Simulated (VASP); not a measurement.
# MoOs: single point with PBEsol

Crystal: MoOs.

```xyz
2
Lattice="2.7485 0.0000 0.0000 -1.3743 2.3803 0.0000 0.0000 0.0000 4.4530" Properties=species:S:1:pos:R:3 pbc="T T T"
Mo    1.3743    0.7934    2.2265
Os    0.0000    1.5868    0.0000
```

| Property | Result |
| --- | --- |
| Program | VASP 6.6.1 |
| Task | single point |
| Functional | PBEsol |
| Potentials or basis | VASP PAW PBE potentials, release 64 (Mo_sv, Os) |
| Cutoff | 520 eV |
| k mesh | 9 × 9 × 5 |
| Occupations | gaussian, width 0.1 eV |
| Spin | no spin polarisation |
| Dipole correction | no |
| Further INCAR settings | ALGO = Normal; EDIFF = 1e-06; NBANDS = 18 |

```yaml
Pressure: 0.5 GPa
Band_gap_on_the_k_mesh: zero (band 11 reaches 12.03 eV, above the bottom of band 12 at 9.47 eV)
```

Levels at points of the mesh, in eV from the Fermi level:
```tsv
k point	band 8	band 9	band 10	band 11	band 12	band 13	band 14	band 15
(0.00, 0.00, 0.00)	-2.20	-1.66	-0.43	-0.43	-0.21	-0.21	1.03	3.13
```

Wall time 10 s on 1 thread of Intel(R) Xeon(R) 6975P-C (Granite Rapids), with other jobs on the host, peak memory 0.15 GiB.

Caveat: the PAW data sets were made with another functional, which shifts forces and pressure a little; spin-orbit coupling is left out, which moves the levels of the heavy elements.
